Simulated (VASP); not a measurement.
# Ge (Fd-3m) in VASP: notebook, part 2 of 2

VASP 6.6.1. The steps go on from the part before.

### Step 3. Single point, PBEsol

INCAR

```
SYSTEM = Ge
ALGO = Fast
EDIFF = 1E-6
ENCUT = 350
GGA = PS
ISIF = 2
ISMEAR = 0
KPAR = 2
LASPH = .TRUE.
LCHARG = .FALSE.
LREAL = Auto
LWAVE = .FALSE.
NBANDS = 264
NCORE = 1
NELM = 120
PREC = Accurate
SIGMA = 0.05
```

KPOINTS

```
k-points
0
G
  2 2 3
  0 0 0
```

POSCAR

```
Ge
1.0
    0.0000000000      8.4867300000      8.4867300000
    8.4867300000      0.0000000000      8.4867300000
    5.6578200000      5.6578200000      0.0000000000
Ge
36
Direct
    0.2500000000      0.2500000000      0.3750000000
    0.2500000000      0.2500000000      0.8750000000
    0.2500000000      0.5833333333      0.3750000000
    0.2500000000      0.5833333333      0.8750000000
    0.2500000000      0.9166666667      0.3750000000
    0.2500000000      0.9166666667      0.8750000000
    0.5833333333      0.2500000000      0.3750000000
    0.5833333333      0.2500000000      0.8750000000
    0.5833333333      0.5833333333      0.3750000000
    0.5833333333      0.5833333333      0.8750000000
    0.5833333333      0.9166666667      0.3750000000
    0.5833333333      0.9166666667      0.8750000000
    0.9166666667      0.2500000000      0.3750000000
    0.9166666667      0.2500000000      0.8750000000
    0.9166666667      0.5833333333      0.3750000000
    0.9166666667      0.5833333333      0.8750000000
    0.9166666667      0.9166666667      0.3750000000
    0.9166666667      0.9166666667      0.8750000000
    0.1666666667      0.1666666667      0.2500000000
    0.1666666667      0.1666666667      0.7500000000
    0.1666666667      0.5000000000      0.2500000000
    0.1666666667      0.5000000000      0.7500000000
    0.1666666667      0.8333333333      0.2500000000
    0.1666666667      0.8333333333      0.7500000000
    0.5000000000      0.1666666667      0.2500000000
    0.5000000000      0.1666666667      0.7500000000
    0.5000000000      0.5000000000      0.2500000000
    0.5000000000      0.5000000000      0.7500000000
    0.5000000000      0.8333333333      0.2500000000
    0.5000000000      0.8333333333      0.7500000000
    0.8333333333      0.1666666667      0.2500000000
    0.8333333333      0.1666666667      0.7500000000
    0.8333333333      0.5000000000      0.2500000000
    0.8333333333      0.5000000000      0.7500000000
    0.8333333333      0.8333333333      0.2500000000
    0.8333333333      0.8333333333      0.7500000000
```

Potentials or basis: VASP PAW PBE potentials, release 64 (Ge_d).

The run is started by

```sh
$ cat potpaw_PBE.64/Ge_d/POTCAR > POTCAR
$ mpirun -np 4 vasp_std > vasp.out
```

OUTCAR:

```text
SYSTEM = Ge
   EDIFF = 1E-6
   ENCUT = 350
   GGA = PS
   ISIF = 2
   ISMEAR = 0
   LASPH = .TRUE.
   LREAL = Auto
   NELM = 120
   PREC = Accurate

 Found      6 irreducible k-points:

 Following reciprocal coordinates:
            Coordinates               Weight
  0.000000  0.000000  0.000000      1.000000
  0.500000  0.000000  0.000000      2.000000
  0.500000  0.500000  0.000000      1.000000
  0.000000  0.000000  0.333333      2.000000
  0.500000  0.000000  0.333333      4.000000
  0.500000  0.500000  0.333333      2.000000
   k-points           NKPTS =      6   k-points in BZ     NKDIM =      6   number of bands    NBANDS=    264
[... 1682 lines left out ...]
  Total        3.0197629      3.0197629      3.0184661      0.0033278      0.0012736      0.0012738
  in kB        5.9364051      5.9364051      5.9338559      0.0065420      0.0025037      0.0025041
  external PRESSURE =       5.9355554 kB  Pullay stress =       0.0000000 kB

 VOLUME and BASIS-vectors are now :
 -----------------------------------------------------------------------------
  energy-cutoff  :      350.00
  volume of cell :      815.00
      direct lattice vectors                 reciprocal lattice vectors
     0.000000000  8.486730000  8.486730000    -0.058915507  0.058915507  0.058915507
     8.486730000  0.000000000  8.486730000     0.058915507 -0.058915507  0.058915507
     5.657820000  5.657820000  0.000000000     0.088373260  0.088373260 -0.088373260

 POSITION                                       TOTAL-FORCE (eV/Angst)
 -----------------------------------------------------------------------------------
      4.24336      4.24336      4.24336        -0.000011     -0.000011     -0.000032
      7.07227      7.07227      4.24336        -0.000011     -0.000011     -0.000032
      7.07227      4.24336      7.07227        -0.000011     -0.000011     -0.000032
      9.90118      7.07227      7.07227        -0.000011     -0.000011     -0.000032
      9.90119      4.24336      9.90119        -0.000011     -0.000011     -0.000032
     12.73010      7.07227      9.90119        -0.000011     -0.000011     -0.000032
[... 28 lines left out ...]
      8.48673      8.48673     14.14455         0.000011      0.000011      0.000032
     11.31564     11.31564     14.14455         0.000011      0.000011      0.000032
 -----------------------------------------------------------------------------------
    total drift:                                0.000675      0.000675     -0.000689

  FREE ENERGIE OF THE ION-ELECTRON SYSTEM (eV)
  ---------------------------------------------------
  free  energy   TOTEN  =      -176.9385023388 eV

  energy  without entropy=     -176.9308034371  energy(sigma->0) =     -176.93465289
```

OSZICAR:

```text
N       E                     dE             d eps       ncg     rms          rms(c)
DAV:   1     0.833215408963E+04    0.83322E+04   -0.16960E+05  3360   0.437E+03
DAV:   2     0.186514524296E+04   -0.64670E+04   -0.63895E+04  3168   0.107E+03
DAV:   3     0.125619708921E+03   -0.17395E+04   -0.17161E+04  3312   0.305E+02
[... 29 lines left out ...]
RMM:  33    -0.176938497372E+03   -0.22515E-05   -0.22891E-05   616   0.136E-03    0.494E-04
RMM:  34    -0.176938499102E+03   -0.17301E-05   -0.17800E-05   654   0.151E-03    0.489E-04
RMM:  35    -0.176938500462E+03   -0.13603E-05   -0.14249E-05   669   0.156E-03    0.511E-04
RMM:  36    -0.176938501506E+03   -0.10436E-05   -0.11012E-05   633   0.145E-03    0.521E-04
RMM:  37    -0.176938502339E+03   -0.83285E-06   -0.86833E-06   608   0.132E-03
   1 F= -.17693850E+03 E0= -.17693465E+03  d E =-.769890E-02
```

stdout:

```text
POSCAR found type information on POSCAR Ge
 POSCAR found :  1 types and      36 ions
 scaLAPACK will be used
[... 43 lines left out ...]
 num prob RMM:  30    -0.176938488510E+03   -0.46359E-05   -0.47868E-05   762   0.151E-03    0.566E-04
 num prob RMM:  32    -0.176938495121E+03   -0.28752E-05   -0.29055E-05   655   0.132E-03    0.509E-04
 num prob  num prob  num prob  num prob RMM:  33    -0.176938497372E+03   -0.22515E-05   -0.22891E-05   616   0.136E-03    0.494E-04
 num prob  num prob RMM:  34    -0.176938499102E+03   -0.17301E-05   -0.17800E-05   654   0.151E-03    0.489E-04
 num prob  num prob  num prob  num prob RMM:  36    -0.176938501506E+03   -0.10436E-05   -0.11012E-05   633   0.145E-03    0.521E-04
 num prob  num prob RMM:  37    -0.176938502339E+03   -0.83285E-06   -0.86833E-06   608   0.132E-03
```

Wall time 21 min (4 MPI ranks of Intel Xeon Platinum 8488C (Sapphire Rapids), shared host); peak memory 0.62 GiB.

No test shows these settings to be converged.

Results:

| Property | Result |
| --- | --- |
| Free energy | -176.9385 eV |
| Band gap on the k mesh | zero (filled and empty bands touch) |

Caveat: the cutoff is under 1.25 times the usual one of these potentials, so pressure, stress and relaxed cells hold a basis-set (Pulay) error; semilocal functionals underestimate gaps, so a narrow gap can read as zero; the PAW data sets were made with another functional, which shifts forces and pressure a little.

### Step 4. Single point, PBEsol

INCAR: that of step 3 with these lines changed.

```diff
@@ -16,2 +16,2 @@
 PREC = Accurate
-SIGMA = 0.05
+SIGMA = 0.2
```

KPOINTS is that of step 3.

POSCAR is that of step 3.

The run is started by

```sh
$ cat potpaw_PBE.64/Ge_d/POTCAR > POTCAR
$ mpirun -np 4 vasp_std > vasp.out
```

It took 20 min on 4 MPI ranks of Intel Xeon Platinum 8488C (Sapphire Rapids), shared host; peak memory 0.62 GiB.

These settings weren't tested for convergence.

Results:

```yaml
Free_energy: -176.9789 eV
Band_gap_on_the_k_mesh: zero (filled and empty bands touch)
```

Caveat: the cutoff is under 1.25 times the usual one of these potentials, so pressure, stress and relaxed cells hold a basis-set (Pulay) error; semilocal functionals underestimate gaps, so a narrow gap can read as zero; the PAW data sets were made with another functional, which shifts forces and pressure a little.

### Step 5. Single point, PBEsol

INCAR: that of step 4 with these lines changed.

```diff
@@ -2,3 +2,3 @@
 ALGO = Fast
-EDIFF = 1E-6
+EDIFF = 1E-4
 ENCUT = 350
@@ -16,2 +16,2 @@
 PREC = Accurate
-SIGMA = 0.2
+SIGMA = 0.05
```

KPOINTS is that of step 4.

POSCAR is that of step 4.

The run is started by

```sh
$ cat potpaw_PBE.64/Ge_d/POTCAR > POTCAR
$ mpirun -np 4 vasp_std > vasp.out
```

It took 11 min on 4 MPI ranks of Intel Xeon Platinum 8488C (Sapphire Rapids), shared host; peak memory 0.62 GiB.

No test shows these settings to be converged.

What came out:

```yaml
Free_energy: -176.9382 eV
Band_gap_on_the_k_mesh: zero (filled and empty bands touch)
```

Caveat: the cutoff is under 1.25 times the usual one of these potentials, so pressure, stress and relaxed cells hold a basis-set (Pulay) error; semilocal functionals underestimate gaps, so a narrow gap can read as zero; the PAW data sets were made with another functional, which shifts forces and pressure a little.

### Step 6. Relaxation of cell and atoms, PBEsol-based screened hybrid with 25 % exact exchange

POSCAR

```
Ge
1.0
    0.0000000000      2.8289100000      2.8289100000
    2.8289100000      0.0000000000      2.8289100000
    2.8289100000      2.8289100000      0.0000000000
Ge
2
Direct
    0.7500000000      0.7500000000      0.7500000000
    0.5000000000      0.5000000000      0.5000000000
```

INCAR.step1

```
  ALGO = Normal
  EDIFF = 1E-5
  ENCUT = 600
  GGA = PE
  ISMEAR = -1
  LASPH = T
  LCHARG = F
  LREAL = F
  LWAVE = T
  NBANDS = 21
  NELM = 80
  PREC = Accurate
  SIGMA = 0.05
```

INCAR.step2

```
  AEXX = 0.25
  ALGO = Normal
  EDIFF = 1E-7
  EDIFFG = -0.01
  ENCUT = 600
  GGA = PS
  HFSCREEN = 0.207
  IBRION = 2
  ISIF = 3
  ISMEAR = -1
  ISTART = 1
  LASPH = T
  LCHARG = F
  LHFCALC = T
  LREAL = F
  LWAVE = F
  NELM = 80
  NSW = 60
  PREC = Accurate
  PRECFOCK = Normal
  SIGMA = 0.05
```

KPOINTS

```
k-points
0
Gamma
  4 4 4
```

Potentials or basis: VASP PAW PBE potentials, release 64 (Ge_d).

The run is started by

```sh
$ cat potpaw_PBE.64/Ge_d/POTCAR > POTCAR
$ cp INCAR.step1 INCAR
$ mpirun -np 1 vasp_std > vasp.out
$ cp INCAR.step2 INCAR
$ mpirun -np 1 vasp_std > vasp.out
```

OUTCAR:

```text
AEXX = 0.25
   EDIFF = 1E-7
   EDIFFG = -0.01
   ENCUT = 600
   GGA = PS
   HFSCREEN = 0.207
   IBRION = 2
   ISIF = 3
   ISMEAR = -1
   ISTART = 1
   LASPH = T
   LHFCALC = T
   LREAL = F
   NELM = 80
   NSW = 60
   PREC = Accurate
   PRECFOCK = Normal

 ion  position               nearest neighbor table
   1  0.750  0.750  0.750-   2 2.45   2 2.45   2 2.45   2 2.45
   2  0.500  0.500  0.500-   1 2.45   1 2.45   1 2.45   1 2.45

  LATTYP: Found a face centered cubic cell.
 ALAT       =     5.6578200000

  Lattice vectors:

 A1 = (   0.0000000000,   2.8289100000,   2.8289100000)
 A2 = (   2.8289100000,   0.0000000000,   2.8289100000)
 A3 = (   2.8289100000,   2.8289100000,   0.0000000000)

[... 173 lines left out ...]
  --------------------------------------------------------------------------------------
  -------------------------------------------------------------------------------------
  Total       -0.2452070     -0.2452070     -0.2452070      0.0000000      0.0000000     -0.0000000
  in kB       -8.6767279     -8.6767279     -8.6767279      0.0000000      0.0000000     -0.0000000
  external PRESSURE =      -8.6767279 kB  Pullay stress =       0.0000000 kB
[... 59 lines left out ...]
--------------------------------------- Ionic step        3  -------------------------------------------

 number of electron      28.0000002 magnetization

 Free energy of the ion-electron system (eV)
  ---------------------------------------------------
  ext. energy  EPLUGINS =         0.00000000
  ---------------------------------------------------
  free energy    TOTEN  =       -11.00459276 eV

  energy without entropy =      -11.00457238  energy(sigma->0) =      -11.00458257

 E-fermi :   5.1191     XC(G=0):  -8.3965

 val. band max:        4.6996567791   @ k =   0.0000   0.0000   0.0000
 cond. band min:       5.5535714586   @ k =   0.5000   0.0000   0.0000
 fundamental gap:      0.8539146795
 Fermi energy:         5.1190955636

 k-point     1 :       0.0000    0.0000    0.0000
  band No.  band energies     occupation
      1     -23.1780      2.00000
      2     -23.1780      2.00000
      3     -23.1780      2.00000
      4     -23.1403      2.00000
      5     -23.1403      2.00000
      6     -22.9241      2.00000
[... 186 lines left out ...]
  FREE ENERGIE OF THE ION-ELECTRON SYSTEM (eV)
  ---------------------------------------------------
  free  energy   TOTEN  =       -11.0045927610 eV

  energy  without entropy=      -11.0045723836  energy(sigma->0) =      -11.00458257

 reached required accuracy - stopping structural energy minimisation
```

OUTCAR.step1:

```text
EDIFF = 1E-5
   ENCUT = 600
   GGA = PE
   ISMEAR = -1
   LASPH = T
   LREAL = F
[... 393 lines left out ...]
 -----------------------------------------------------------------------------------
      4.24336      4.24336      4.24336        -0.000000     -0.000000     -0.000000
      2.82891      2.82891      2.82891         0.000000      0.000000      0.000000
 -----------------------------------------------------------------------------------
    total drift:                               -0.000000     -0.000000      0.000000

  FREE ENERGIE OF THE ION-ELECTRON SYSTEM (eV)
  ---------------------------------------------------
  free  energy   TOTEN  =        -8.7520359239 eV

  energy  without entropy=       -8.7466913072  energy(sigma->0) =       -8.74936362
```

Run time: 57 min. Hardware: 1 thread of AMD EPYC 7R43 (Zen 3), shared host; peak memory 0.25 GiB.

Results:

```
Free energy                           : -11.0046 eV
Relaxed volume                        : 22.37 Å³/atom
Relaxed cell                          : a = 3.985 Å, b = 3.985 Å, c = 3.985 Å, α = 60.00°, β = 60.00°, γ = 60.00°
Space group after relaxing (to 0.1 Å) : Fd-3m (No. 227)
Energy gained by relaxing             : 0.7 meV/atom
Ionic steps                           : 3
Pressure after relaxing               : 0.0 GPa
Band gap on the k mesh                : 0.85 eV (least direct gap 1.00 eV)
```

Step by step:
```
step  energy change (eV)  largest force (eV/Å)  pressure (GPa)  volume (Å³)
   1              0.0000                0.0000           -0.87        45.28
   2             -0.0011                0.0000            0.54        44.48
   3             -0.0015                0.0000           -0.01        44.75
```

Final structure:
```cif
data_structure
_symmetry_space_group_name_H-M 'P 1'
_symmetry_Int_Tables_number 1
_cell_length_a 3.9850
_cell_length_b 3.9850
_cell_length_c 3.9850
_cell_angle_alpha 60.000
_cell_angle_beta 60.000
_cell_angle_gamma 60.000
_cell_volume 44.75
loop_
_atom_site_label
_atom_site_type_symbol
_atom_site_fract_x
_atom_site_fract_y
_atom_site_fract_z
_atom_site_occupancy
Ge1 Ge 0.75000 0.75000 0.75000 1
Ge2 Ge 0.50000 0.50000 0.50000 1
```

Caveat: the k points lie up to 0.48 Å⁻¹ apart in the final cell; the PAW data sets were made with another functional, which shifts forces and pressure a little.
